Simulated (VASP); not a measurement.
# SrAl2H2 (C2/m) in VASP: further runs

Runs on SrAl2H2. Level: PBEsol. Tasks: single point.

Everything below comes from runs of VASP 6.6.1. Logs are shortened: lines on timing, memory, paths and dates and some standing lists are left out, and cuts for length are marked.

**1. The cell of the first run**

The structure is monoclinic, space group C2/m (No. 12). The conventional cell has a = 7.054 Å, b = 4.525 Å, c = 4.721 Å, α = 90.00°, β = 90.00°, γ = 90.00°. Sr (site symmetry 2/m) has 6 H at 2.40 to 2.59 Å and 2 Al at 3.20 Å within 3.2 Å. Within 2.4 Å of Al (site symmetry m) lie 1 H at 1.71 Å and 1 Al at 2.38 Å. H (site symmetry m) has 1 Al at 1.71 Å within 2.3 Å.

**2. Single point, PBEsol (strain -0.1000 x Voigt [0, 1, 0, 0, 0, 0])**

File INCAR:

```
SYSTEM = SrAl2H2
PREC = Accurate
ENCUT = 520
EDIFF = 1E-6
ISMEAR = 0
SIGMA = 0.15
LREAL = .False.
LASPH = .True.
NELM = 80
ALGO = Normal
ISIF = 2
LWAVE = .False.
LCHARG = .False.
GGA = PS
NBANDS = 17
```

File KPOINTS:

```
regular mesh
0
Gamma
  12 12 10
  0 0 0
```

File POSCAR:

```
SrAl2H2
1.0
    4.5252979390      0.0000000000      0.0000000000
   -2.2626489695      3.5271206774      0.0000000000
    0.0000000000      0.0000000000      4.7214000000
Sr Al H
1 2 2
Direct
    0.0000000000      0.0000000000      0.0000000000
    0.3333333333      0.6666666667      0.4589000000
    0.6666666667      0.3333333333      0.5411000000
    0.3333333333      0.6666666667      0.0976000000
    0.6666666667      0.3333333333      0.9024000000
```

Potentials or basis: VASP PAW PBE potentials, release 64 (Sr_sv, Al, H).

Started as:

```bash
> cat potpaw_PBE.64/Sr_sv/POTCAR potpaw_PBE.64/Al/POTCAR potpaw_PBE.64/H/POTCAR > POTCAR
> mpirun -np 1 vasp_std > vasp.out
```

OUTCAR:

```text
SYSTEM = SrAl2H2
   PREC = Accurate
   ENCUT = 520
   EDIFF = 1E-6
   ISMEAR = 0
   LREAL = .False.
   LASPH = .True.
   NELM = 80
   ISIF = 2
   GGA = PS

 ion  position               nearest neighbor table
   1  0.000  0.000  0.000-   4 2.40   5 2.40   5 2.59   4 2.59   5 2.59   4 2.59   2 3.20   3 3.20
                             3 3.35   2 3.35   2 3.35   3 3.35   2 3.47   3 3.47   2 3.61   3 3.61
   2  0.333  0.667  0.459-   4 1.71   3 2.38   3 2.58   3 2.58   1 3.20   1 3.35   1 3.35   1 3.47
                             1 3.61   1 3.61
   3  0.667  0.333  0.541-   5 1.71   2 2.38   2 2.58   2 2.58   1 3.20   1 3.35   1 3.35   1 3.47
                             1 3.61   1 3.61
   4  0.333  0.667  0.098-   2 1.71   1 2.40   1 2.59   1 2.59
   5  0.667  0.333  0.902-   3 1.71   1 2.40   1 2.59   1 2.59

  Warning from LATTYP: Monoclinic adjustment (A1->A3, A2->A1, A3->A2)!
  LATTYP: Found a base centered orthorhombic cell.
 ALAT       =     4.5252979390
 B/A-ratio  =     1.5588457268
 C/A-ratio  =     1.0433346188

  Lattice vectors:

 A1 = (   2.2626489695,  -3.5271206774,   0.0000000000)
 A2 = (   2.2626489695,   3.5271206774,   0.0000000000)
 A3 = (   0.0000000000,   0.0000000000,   4.7214000000)

Analysis of symmetry for initial positions (statically):
=====================================================================
 Subroutine PRICEL returns:
 Original cell was already a primitive cell.

 Routine SETGRP: Setting up the symmetry group for a
 base centered orthorhombic supercell.

 Subroutine GETGRP returns: Found  4 space group operations
 (whereof  4 operations were pure point group operations)
 out of a pool of  8 trial point group operations.

The static configuration has the point symmetry C_2h.

Analysis of symmetry for dynamics (positions and initial velocities):
=====================================================================
 Subroutine PRICEL returns:
 Original cell was already a primitive cell.

 Routine SETGRP: Setting up the symmetry group for a
 base centered orthorhombic supercell.

 Subroutine GETGRP returns: Found  4 space group operations
 (whereof  4 operations were pure point group operations)
 out of a pool of  8 trial point group operations.

The dynamic configuration has the point symmetry C_2h.

 Subroutine INISYM returns: Found  4 space group operations
 (whereof  4 operations are pure point group operations),
[... 102 lines left out ...]
   EDIFF  = 0.1E-05   stopping-criterion for ELM
   LREAL  =      F    real-space projection
   EDIFFG = 0.1E-04   stopping-criterion for IOM
   NSW    =      0    number of steps for IOM
   IBRION =     -1    ionic relax: 0-MD 1-quasi-New 2-CG
   NFREE  =      0    steps in history (QN), initial steepest desc. (CG)
   ISIF   =      2    stress and relaxation
   ISYM   =      2    0-nonsym 1-usesym 2-fastsym
   POTIM  = 0.5000    time-step for ionic-motion
   TEBEG  =    0.0;   TEEND  =   0.0 temperature during run
   PSTRESS=    0.0 pullay stress
   NELECT =      18.0000    total number of electrons
   NUPDOWN=      -1.0000    fix difference up-down
   EMIN   =  10.00;   EMAX   =-10.00  energy-range for DOS
   EFERMI =   0.00;   METHOD = LEGACY
   ISMEAR =     0;   SIGMA  =   0.15  broadening in eV -4-tet -1-fermi 0-gaus
   EFERMI_NEDOS =   21; number of points for ismear=-14 and -15
   IALGO  =     38    algorithm
   IMIX   =      4    mixing-type and parameters
     AMIX     =   0.40;   BMIX     =  1.00
     AMIX_MAG =   1.60;   BMIX_MAG =  1.00
  volume/ion in A,a.u.               =      15.07       101.71
  Fermi-wavevector in a.u.,A,eV,Ry     =   1.015749  1.919487 14.037746  1.031745
  Thomas-Fermi vector in A             =   2.149052
   LORBIT       =      0    0 simple, 1 ext, 2 COOP (PROOUT), +10 PAW based schemes
   GGA     = PS    functional components
   LHFCALC =     F    Hartree Fock is set to
   AEXX    =    0.0000 exact exchange contribution
   IVDW    =     0    specifies the selected vdW correction
   LEPSILON=     F    determine dielectric tensor
   LRPA    =     F    only Hartree local field effects (RPA)
 non-spin polarized calculation
 Gauss-broadening in eV      SIGMA  =   0.15
  energy-cutoff  :      520.00
  volume of cell :       75.36
 maximum number of plane-waves:      2056
 NGX is ok and might be reduce to    36
   NGX = 17   NGY = 15   NGZ = 17

 number of electron      17.9999999 magnetization

 Free energy of the ion-electron system (eV)
  ---------------------------------------------------
  ext. energy  EPLUGINS =         0.00000000
  ---------------------------------------------------
  free energy    TOTEN  =       -17.82002213 eV

  energy without entropy =      -17.81459916  energy(sigma->0) =      -17.81731064

 E-fermi :   4.6351     XC(G=0):  -9.5955

 val. band max:        4.6082994553   @ k =   0.5000   0.0000   0.1000
 cond. band min:       4.6404490390   @ k =   0.5000   0.0833   0.0000
 fundamental gap:      0.0321495837
 Fermi energy:         4.6350546602

 k-point     1 :       0.0000    0.0000    0.0000
  band No.  band energies     occupation
      1     -30.6072      2.00000
      2     -12.7370      2.00000
      3     -12.6436      2.00000
      4     -12.6233      2.00000
      5      -4.5212      2.00000
      6       0.4843      2.00000
[... 457 lines left out ...]
      4     -12.6934      2.00000
      5      -2.3936      2.00000
      6      -1.6659      2.00000
[... 9 lines left out ...]
     16      11.4092      0.00000
     17      12.0889      0.00000

 [... further k-points ...]

------------------------ aborting loop because EDIFF is reached ----------------------------------------

  FORCE on cell =-STRESS in cart. coord.  units (eV):
  Direction    XX          YY          ZZ          XY          YZ          ZX
  --------------------------------------------------------------------------------------
  -------------------------------------------------------------------------------------
  Total        0.5982016      7.4225327      0.5652498      0.0000000      1.0101522      0.0000000
  in kB       12.7180294    157.8063272     12.0174614      0.0000000     21.4762822      0.0000000
  external PRESSURE =      60.8472727 kB  Pullay stress =       0.0000000 kB

 VOLUME and BASIS-vectors are now :
 -----------------------------------------------------------------------------
  energy-cutoff  :      520.00
  volume of cell :       75.36
      direct lattice vectors                 reciprocal lattice vectors
     4.525297939  0.000000000  0.000000000     0.220979925  0.141758688  0.000000000
    -2.262648969  3.527120677  0.000000000     0.000000000  0.283517376  0.000000000
     0.000000000  0.000000000  4.721400000     0.000000000  0.000000000  0.211801584

 POSITION                                       TOTAL-FORCE (eV/Angst)
 -----------------------------------------------------------------------------------
      0.00000      0.00000      0.00000         0.000000      0.000000      0.000000
     -0.00000      2.35141      2.16665        -0.000000     -0.935459      0.013877
      2.26265      1.17571      2.55475         0.000000      0.935459     -0.013877
     -0.00000      2.35141      0.46081         0.000000      0.105611     -0.038085
      2.26265      1.17571      4.26059        -0.000000     -0.105611      0.038085
 -----------------------------------------------------------------------------------
    total drift:                               -0.000000      0.000000     -0.000000

  FREE ENERGIE OF THE ION-ELECTRON SYSTEM (eV)
  ---------------------------------------------------
  free  energy   TOTEN  =       -17.8200221276 eV

  energy  without entropy=      -17.8145991622  energy(sigma->0) =      -17.81731064
```

OSZICAR:

```text
N       E                     dE             d eps       ncg     rms          rms(c)
DAV:   1     0.466693086665E+02    0.46669E+02   -0.78223E+03 13532   0.930E+02
DAV:   2    -0.155101716362E+02   -0.62179E+02   -0.59884E+02 17394   0.166E+02
DAV:   3    -0.183899367718E+02   -0.28798E+01   -0.28658E+01 21705   0.296E+01
DAV:   4    -0.184466491555E+02   -0.56712E-01   -0.56691E-01 18146   0.378E+00
DAV:   5    -0.184476759350E+02   -0.10268E-02   -0.10267E-02 20598   0.461E-01    0.176E+01
DAV:   6    -0.179643167081E+02    0.48336E+00   -0.28509E-01 16856   0.313E+00    0.103E+01
DAV:   7    -0.178245212736E+02    0.13980E+00   -0.59762E-01 17235   0.436E+00    0.233E+00
DAV:   8    -0.178288144818E+02   -0.42932E-02   -0.66688E-02 16197   0.135E+00    0.258E+00
DAV:   9    -0.178301391710E+02   -0.13247E-02   -0.21396E-03 19987   0.263E-01    0.228E+00
DAV:  10    -0.178359451876E+02   -0.58060E-02   -0.99925E-02 16998   0.200E+00    0.906E+00
DAV:  11    -0.178229107337E+02    0.13034E-01   -0.23765E-02 15601   0.114E+00    0.454E+00
DAV:  12    -0.178202966976E+02    0.26140E-02   -0.10878E-02 21596   0.621E-01    0.142E+00
DAV:  13    -0.178201336230E+02    0.16307E-03   -0.55969E-04 18620   0.153E-01    0.887E-01
DAV:  14    -0.178200264521E+02    0.10717E-03   -0.39337E-04 21950   0.115E-01    0.169E-01
DAV:  15    -0.178200215129E+02    0.49392E-05   -0.39721E-05 19550   0.406E-02    0.426E-02
DAV:  16    -0.178200221276E+02   -0.61475E-06   -0.28917E-06 16297   0.912E-03
   1 F= -.17820022E+02 E0= -.17817311E+02  d E =-.542297E-02
```

stdout:

```text
POSCAR found type information on POSCAR SrAlH
 POSCAR found :  3 types and       5 ions
 scaLAPACK will be used
 -----------------------------------------------------------------------------
|                                                                             |
|                                                                             |
|     You enforced a specific xc type in the INCAR file but a different       |
|     I HOPE YOU KNOW WHAT YOU ARE DOING!                                     |
|                                                                             |
 -----------------------------------------------------------------------------

 LDA part: xc-table for (Slater+PW92), standard interpolation
 POSCAR, INCAR and KPOINTS ok, starting setup
 FFT: planning ... GRIDC
 FFT: planning ... GRID_SOFT
 FFT: planning ... GRID
 WAVECAR not read
 entering main loop
```

It took 11 min on 1 thread of Intel Xeon 8259CL, shared host; peak memory 0.62 GiB.

Results:

| Quantity | Value |
| --- | --- |
| Free energy | -17.8200 eV |
| Pressure | 6.1 GPa |
| Largest force | 0.936 eV/Å |
| Band gap on the k mesh | zero (bands 9 and 10 overlap by 1.30 eV) |

Forces on the atoms (eV/Å):
```
Sr   0.000  0.000  0.000
Al   0.000 -0.935  0.014
Al   0.000  0.935 -0.014
H    0.000  0.106 -0.038
H    0.000 -0.106  0.038
```

Caveat: the cell differs from its parent crystal (strain -0.1000 x Voigt [0, 1, 0, 0, 0, 0]); the stress differs along the axes, from 1 to 16 GPa; the PAW data sets were made with another functional, which shifts forces and pressure a little.

(Continued in part 2 of 2.)

The gap in the log of VASP goes by the Fermi energy; the results here count the filled bands.